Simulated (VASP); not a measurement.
# K2WO4 (C2/m) in VASP: a series of runs, part 2 of 2

VASP 6.6.1.

**3. Single point, PBEsol**

This run uses another cell than the first one, of 18.13 Å³/atom.

Contents of INCAR:

```
SYSTEM = K2WO4
  PREC = Accurate
  ENCUT = 520
  EDIFF = 1E-6
  ISMEAR = 0
  SIGMA = 0.02
  LREAL = .FALSE.
  LASPH = .TRUE.
  NELM = 80
  ALGO = Normal
  ISIF = 2
  LWAVE = .FALSE.
  LCHARG = .FALSE.
  GGA = PS
  NBANDS = 69
```

Contents of KPOINTS:

```
regular mesh
0
G
  4 4 4
  0 0 0
```

Contents of POSCAR:

```
K2WO4
1.0
    6.1585858427     -3.0496509121      0.0001714508
    6.1585858427      3.0496509121      0.0001714508
   -3.2897009052      0.0000000000      6.7583882122
K W O
4 2 8
Direct
    0.8438792075      0.8438792075      0.2516973769
    0.1561207925      0.1561207925      0.7483026231
    0.5088576976      0.5088576976      0.2337475151
    0.4911423024      0.4911423024      0.7662524849
    0.1756513811      0.1756513811      0.2261311431
    0.8243486189      0.8243486189      0.7738688569
    0.3339815664      0.3339815664      0.3851332782
    0.6660184336      0.6660184336      0.6148667218
    0.0874951758      0.0874951758      0.3619113253
    0.9125048242      0.9125048242      0.6380886747
    0.9033524241      0.3808568438      0.0742337402
    0.6191431562      0.0966475759      0.9257662598
    0.0966475759      0.6191431562      0.9257662598
    0.3808568438      0.9033524241      0.0742337402
```

Potentials or basis: VASP PAW PBE potentials, release 64 (K_sv, W_sv, O).

Run with:

```
cat potpaw_PBE.64/K_sv/POTCAR potpaw_PBE.64/W_sv/POTCAR potpaw_PBE.64/O/POTCAR > POTCAR
mpirun -np 1 vasp_std > vasp.out
```

OUTCAR:

```text
SYSTEM = K2WO4
   PREC = Accurate
   ENCUT = 520
   EDIFF = 1E-6
   ISMEAR = 0
   LREAL = .FALSE.
   LASPH = .TRUE.
   NELM = 80
   ISIF = 2
   GGA = PS

 ion  position               nearest neighbor table
   1  0.844  0.844  0.252-  10 2.65   9 2.74  11 2.76  14 2.76   6 3.49   5 3.64   5 3.64   3 3.70
                             3 3.70
   2  0.156  0.156  0.748-   9 2.65  10 2.74  12 2.76  13 2.76   5 3.49   6 3.64   6 3.64   4 3.70
                             4 3.70
   3  0.509  0.509  0.234-   8 2.66  12 2.75  13 2.75   7 2.84   4 3.42   1 3.70   1 3.70
   4  0.491  0.491  0.766-   7 2.66  11 2.75  14 2.75   8 2.84   3 3.42   2 3.70   2 3.70
[... 1946 lines left out ...]
  volume of cell :      253.87
      direct lattice vectors                 reciprocal lattice vectors
     6.158585843 -3.049650912  0.000171451     0.081186369 -0.163953192  0.039518131
     6.158585843  3.049650912  0.000171451     0.081186369  0.163953192  0.039518131
    -3.289700905  0.000000000  6.758388212    -0.000004119  0.000000000  0.147962268

 POSITION                                       TOTAL-FORCE (eV/Angst)
 -----------------------------------------------------------------------------------
      9.56620      0.00000      1.70136         0.006752      0.000000      0.005519
     -0.53873      0.00000      5.05737        -0.006752      0.000000     -0.005519
      5.49873      0.00000      1.57993        -0.006513      0.000000      0.000371
      3.52874      0.00000      5.17880         0.006513      0.000000     -0.000371
      1.41962      0.00000      1.52834        -0.020485      0.000000      0.021068
      7.60785      0.00000      5.23039         0.020485      0.000000     -0.021068
      2.84673      0.00000      2.60299         0.334452      0.000000      0.252696
      6.18074      0.00000      4.15574        -0.334452      0.000000     -0.252696
     -0.11289      0.00000      2.44597        -0.357425      0.000000      0.213831
      9.14036      0.00000      4.31276         0.357425      0.000000     -0.213831
      7.66471     -1.59343      0.50192         0.018005      0.344094     -0.245283
      1.36276     -1.59343      6.25681        -0.018005      0.344094      0.245283
      1.36276      1.59343      6.25681        -0.018005     -0.344094      0.245283
      7.66471      1.59343      0.50192         0.018005     -0.344094     -0.245283
 -----------------------------------------------------------------------------------
    total drift:                                0.000000      0.000000     -0.000000

  FREE ENERGIE OF THE ION-ELECTRON SYSTEM (eV)
  ---------------------------------------------------
  free  energy   TOTEN  =      -104.2836641208 eV

  energy  without entropy=     -104.2836641208  energy(sigma->0) =     -104.28366412
```

stdout:

```text
POSCAR found type information on POSCAR K W O
 POSCAR found :  3 types and      14 ions
 scaLAPACK will be used
 -----------------------------------------------------------------------------
|                                                                             |
|                                                                             |
|     You enforced a specific xc type in the INCAR file but a different       |
|     I HOPE YOU KNOW WHAT YOU ARE DOING!                                     |
|                                                                             |
 -----------------------------------------------------------------------------

 LDA part: xc-table for (Slater+PW92), standard interpolation
 POSCAR, INCAR and KPOINTS ok, starting setup
 FFT: planning ... GRIDC
 FFT: planning ... GRID_SOFT
 FFT: planning ... GRID
 WAVECAR not read
 entering main loop
```

Wall time 9 min (1 thread of Intel Xeon 8259CL, shared host); peak memory 0.62 GiB.

Results:

| Property | Result |
| --- | --- |
| Free energy | -104.2837 eV |
| Pressure | 1.3 GPa |
| Largest force | 0.423 eV/Å |
| Band gap on the k mesh | 4.57 eV (least direct gap 4.77 eV) |

Forces on the atoms (eV/Å):
```
K    0.007  0.000  0.006
K   -0.007  0.000 -0.006
K   -0.007  0.000  0.000
K    0.007  0.000  0.000
W   -0.020  0.000  0.021
W    0.020  0.000 -0.021
O    0.334  0.000  0.253
O   -0.334  0.000 -0.253
O   -0.357  0.000  0.214
O    0.357  0.000 -0.214
O    0.018  0.344 -0.245
O   -0.018  0.344  0.245
O   -0.018 -0.344  0.245
O    0.018 -0.344 -0.245
```

Caveat: the PAW data sets were made with another functional, which shifts forces and pressure a little; spin-orbit coupling is left out, which moves the levels of the heavy elements. A k mesh can miss the band edges.
